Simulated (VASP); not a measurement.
## VASP 6.6.1, r²SCAN single-point calculation, RbMgF$_{3}$ (strained database structure)

INCAR

```
PREC = Accurate
LASPH = .TRUE.
IBRION = -1
ISMEAR = 0
ISIF = 2
NELM = 120
NSW = 0
EDIFF = 1E-7
METAGGA = R2SCAN
NBANDS = 24
LCHARG = .FALSE.
SIGMA = 0.01
LWAVE = .FALSE.
LREAL = .FALSE.
ALGO = Normal
ENCUT = 520
```

KPOINTS

```
KPOINTS created by Atomic Simulation Environment
0
Gamma
6 6 6
0 0 0
```

KPOINTS_OPT

```
special points
4
Reciprocal
0.0000000000 0.0000000000 0.0000000000 1
0.0000000000 0.5000000000 0.0000000000 1
0.5000000000 0.5000000000 0.0000000000 1
0.5000000000 0.5000000000 0.5000000000 1
```

POSCAR

```
Rb Mg F
 1.0000000000000000
     4.0593820841000001    0.0000000000000000    0.0000000000000000
     0.0000000000000000    4.2461136599999998    0.0000000000000000
     0.0000000000000000    0.0000000000000000    4.0593820841000001
 Rb  Mg  F
   1   1   3
Cartesian
  0.0000000000000000  0.0000000000000000  0.0000000000000000
  2.0296910420500001  2.1230568299999999  2.0296910420500001
  0.0000000000000000  2.1230568299999999  2.0296910420500001
  2.0296910420500001  0.0000000000000000  2.0296910420500001
  2.0296910420500001  2.1230568299999999  0.0000000000000000
```

VASP ran with the recommended PBE PAW datasets (32 valence electrons in the cell).

Command

```
mpirun -np 1 vasp_std
```

From OUTCAR

```
k-points           NKPTS =     40   k-points in BZ     NKDIM =     40   number of bands    NBANDS=     24

   NELECT =      32.0000    total number of electrons

   dimension x,y,z NGX =    30 NGY =   32 NGZ =   30
   dimension x,y,z NGXF=    60 NGYF=   64 NGZF=   60

  energy-cutoff  :      520.00
  volume of cell :       69.97
      direct lattice vectors                 reciprocal lattice vectors
     4.059382084  0.000000000  0.000000000     0.246342911  0.000000000  0.000000000
     0.000000000  4.246113660  0.000000000     0.000000000  0.235509475  0.000000000
     0.000000000  0.000000000  4.059382084     0.000000000  0.000000000  0.246342911

 k-points in reciprocal lattice and weights: KPOINTS created by Atomic Simulation Env
   0.00000000  0.00000000  0.00000000       0.005
   0.16666667  0.00000000  0.00000000       0.019
   0.33333333  0.00000000  0.00000000       0.019
   0.50000000  0.00000000  0.00000000       0.009
   0.00000000  0.16666667  0.00000000       0.009
   0.16666667  0.16666667  0.00000000       0.037
   0.33333333  0.16666667  0.00000000       0.037
   0.50000000  0.16666667  0.00000000       0.019
   ...

 E-fermi :  -2.2316

 k-point     1 :       0.0000    0.0000    0.0000
  band No.  band energies     occupation
      1     -25.1525      2.00000
      2     -23.2267      2.00000
      3     -22.8792      2.00000
      4     -22.6960      2.00000
      5      -8.7516      2.00000
      6      -8.6645      2.00000
      7      -8.6645      2.00000
      8      -4.4540      2.00000
      9      -4.4540      2.00000
     10      -4.2673      2.00000
     11      -2.9591      2.00000
     12      -2.8567      2.00000
     13      -2.8567      2.00000
     14      -2.5367      2.00000
     15      -2.4938      2.00000
     16      -2.4938      2.00000
     17       5.5720      0.00000
     18       8.0365      0.00000
     19       8.2609      0.00000
     20      10.7740      0.00000
     21      10.7740      0.00000
     22      11.1849      0.00000
     23      12.1658      0.00000
     24      14.5905      0.00000

 k-point     2 :       0.1667    0.0000    0.0000
  band No.  band energies     occupation
      1     -25.1242      2.00000
      2     -23.2163      2.00000
      3     -22.9033      2.00000
      4     -22.7077      2.00000
      5      -8.7133      2.00000
      6      -8.6681      2.00000
      7      -8.6268      2.00000
      8      -4.4677      2.00000
      9      -4.4394      2.00000
     10      -4.2714      2.00000
     11      -3.0060      2.00000
     12      -2.9334      2.00000
     13      -2.9203      2.00000
     14      -2.7180      2.00000
     15      -2.5925      2.00000
     16      -2.5572      2.00000
     17       6.0674      0.00000
     18       8.3870      0.00000
     19       8.5888      0.00000
     20      10.8510      0.00000
     21      10.9482      0.00000
     22      11.2973      0.00000
     23      12.1371      0.00000
     24      14.7238      0.00000

 k-point     3 :       0.3333    0.0000    0.0000
  band No.  band energies     occupation
      1     -25.0648      2.00000
      2     -23.1935      2.00000
      3     -22.9639      2.00000
      4     -22.7231      2.00000
      5      -8.6749      2.00000
      6      -8.6335      2.00000
      7      -8.5484      2.00000
      8      -4.4585      2.00000
      9      -4.4191      2.00000
     10      -4.2972      2.00000
     11      -3.2456      2.00000
     12      -3.0621      2.00000
     13      -3.0202      2.00000
     14      -3.0021      2.00000
     15      -2.7246      2.00000
     16      -2.7025      2.00000
     17       7.2571      0.00000
     18       9.0124      0.00000
     19       9.2145      0.00000
     20      10.9927      0.00000
     21      11.3843      0.00000
     22      11.5093      0.00000
     23      12.2807      0.00000
     24      15.0185      0.00000

 k-point     4 :       0.5000    0.0000    0.0000
  band No.  band energies     occupation
      1     -25.0335      2.00000
      2     -23.1801      2.00000
      3     -23.0006      2.00000
      4     -22.7279      2.00000
      5      -8.6781      2.00000
      6      -8.5918      2.00000
      7      -8.5075      2.00000
      8      -4.4213      2.00000
      9      -4.4153      2.00000
     10      -4.3206      2.00000
     11      -3.4889      2.00000
     12      -3.0724      2.00000
     13      -3.0579      2.00000
     14      -3.0457      2.00000
     15      -2.8128      2.00000
     16      -2.7934      2.00000
     17       8.4449      0.00000
     18       8.7223      0.00000
     19       9.3739      0.00000
     20      11.0580      0.00000
     21      11.6086      0.00000
     22      11.6813      0.00000
     23      13.8636      0.00000
     24      13.9108      0.00000

 k-point     5 :       0.0000    0.1667    0.0000
  band No.  band energies     occupation
      1     -25.1288      2.00000
      2     -23.2427      2.00000
      3     -22.8785      2.00000
      4     -22.7068      2.00000
      5      -8.7270      2.00000
      6      -8.6358      2.00000
      7      -8.6358      2.00000
      8      -4.4658      2.00000
      9      -4.4658      2.00000
     10      -4.2580      2.00000
     11      -3.0035      2.00000
     12      -2.8793      2.00000
     13      -2.8793      2.00000
     14      -2.7739      2.00000
     15      -2.5450      2.00000
     16      -2.5450      2.00000
     17       6.0394      0.00000
     18       8.2618      0.00000
     19       8.5820      0.00000
     20      10.9279      0.00000
     21      10.9279      0.00000
     22      11.3288      0.00000
     23      12.0801      0.00000
     24      14.6623      0.00000

 k-point     6 :       0.1667    0.1667    0.0000
  band No.  band energies     occupation
      1     -25.1030      2.00000
      2     -23.2269      2.00000
      3     -22.9026      2.00000
      4     -22.7194      2.00000
      5      -8.7360      2.00000
      6      -8.6268      2.00000
      7      -8.5996      2.00000
      8      -4.6078      2.00000
      9      -4.4380      2.00000
     10      -4.1162      2.00000
     11      -3.1265      2.00000
     12      -2.9850      2.00000
     13      -2.9495      2.00000
     14      -2.8595      2.00000
     15      -2.6128      2.00000
     16      -2.5331      2.00000
     17       6.4802      0.00000
     18       8.5844      0.00000
     19       8.9148      0.00000
     20      10.8936      0.00000
     21      11.0497      0.00000
     22      11.4358      0.00000
     23      12.1591      0.00000
     24      14.3022      0.00000

 k-point     7 :       0.3333    0.1667    0.0000
  band No.  band energies     occupation
      1     -25.0491      2.00000
      2     -23.1879      2.00000
      3     -22.9676      2.00000
      4     -22.7368      2.00000
      5      -8.7337      2.00000
      6      -8.6303      2.00000
      7      -8.5243      2.00000
      8      -4.7273      2.00000
      9      -4.3854      2.00000
     10      -3.9775      2.00000
     11      -3.4764      2.00000
     12      -3.1451      2.00000
     13      -3.0675      2.00000
     14      -2.8597      2.00000
     15      -2.7678      2.00000
     16      -2.6228      2.00000
     17       7.5644      0.00000
     18       9.1434      0.00000
     19       9.5747      0.00000
     20      10.8788      0.00000
     21      11.3644      0.00000
     22      11.6167      0.00000
     23      12.4121      0.00000
     24      14.1239      0.00000

 k-point     8 :       0.5000    0.1667    0.0000
  band No.  band energies     occupation
      1     -25.0209      2.00000
      2     -23.1589      2.00000
      3     -23.0138      2.00000
      4     -22.7430      2.00000
      5      -8.7194      2.00000
      6      -8.6460      2.00000
      7      -8.4851      2.00000
      8      -4.7479      2.00000
      9      -4.3622      2.00000
     10      -3.9358      2.00000
     11      -3.6734      2.00000
     12      -3.1780      2.00000
     13      -3.1046      2.00000
     14      -2.8642      2.00000
     15      -2.8343      2.00000
     16      -2.7187      2.00000
     17       8.7772      0.00000
     18       8.7932      0.00000
     19       9.6612      0.00000
     20      10.9561      0.00000
     21      11.6166      0.00000
     22      11.6469      0.00000
     23      13.7922      0.00000
     24      14.0096      0.00000

 ...

  Total       -1.0596115     -2.3486315     -1.0596115      0.0000000      0.0000000      0.0000000
  in kB      -24.2630702    -53.7791576    -24.2630702      0.0000000      0.0000000      0.0000000
  external PRESSURE =     -34.1017660 kB  Pullay stress =       0.0000000 kB

 POSITION                                       TOTAL-FORCE (eV/Angst)
 -----------------------------------------------------------------------------------
      0.00000      0.00000      0.00000         0.000000      0.000000      0.000000
      2.02969      2.12306      2.02969         0.000000      0.000000      0.000000
      0.00000      2.12306      2.02969         0.000000      0.000000      0.000000
      2.02969      0.00000      2.02969         0.000000      0.000000      0.000000
      2.02969      2.12306      0.00000         0.000000      0.000000      0.000000
 -----------------------------------------------------------------------------------
    total drift:                                0.000000      0.000000     -0.000000

  FREE ENERGIE OF THE ION-ELECTRON SYSTEM (eV)
  ---------------------------------------------------
  free  energy   TOTEN  =       -45.0727024477 eV

  energy  without entropy=      -45.0727024477  energy(sigma->0) =      -45.07270245
```

| Quantity | Value |
| --- | --- |
| gap between bands v and c | 7.90 eV |
| least direct gap | 8.07 eV |
| pressure | -3.4 GPa |

Band v is the last that the valence electrons fill when counted band by band, and c is the next.

The run took about 2.5 min on one core of a shared host (Intel Xeon Platinum 8488C) and held 0.24 GiB at most.
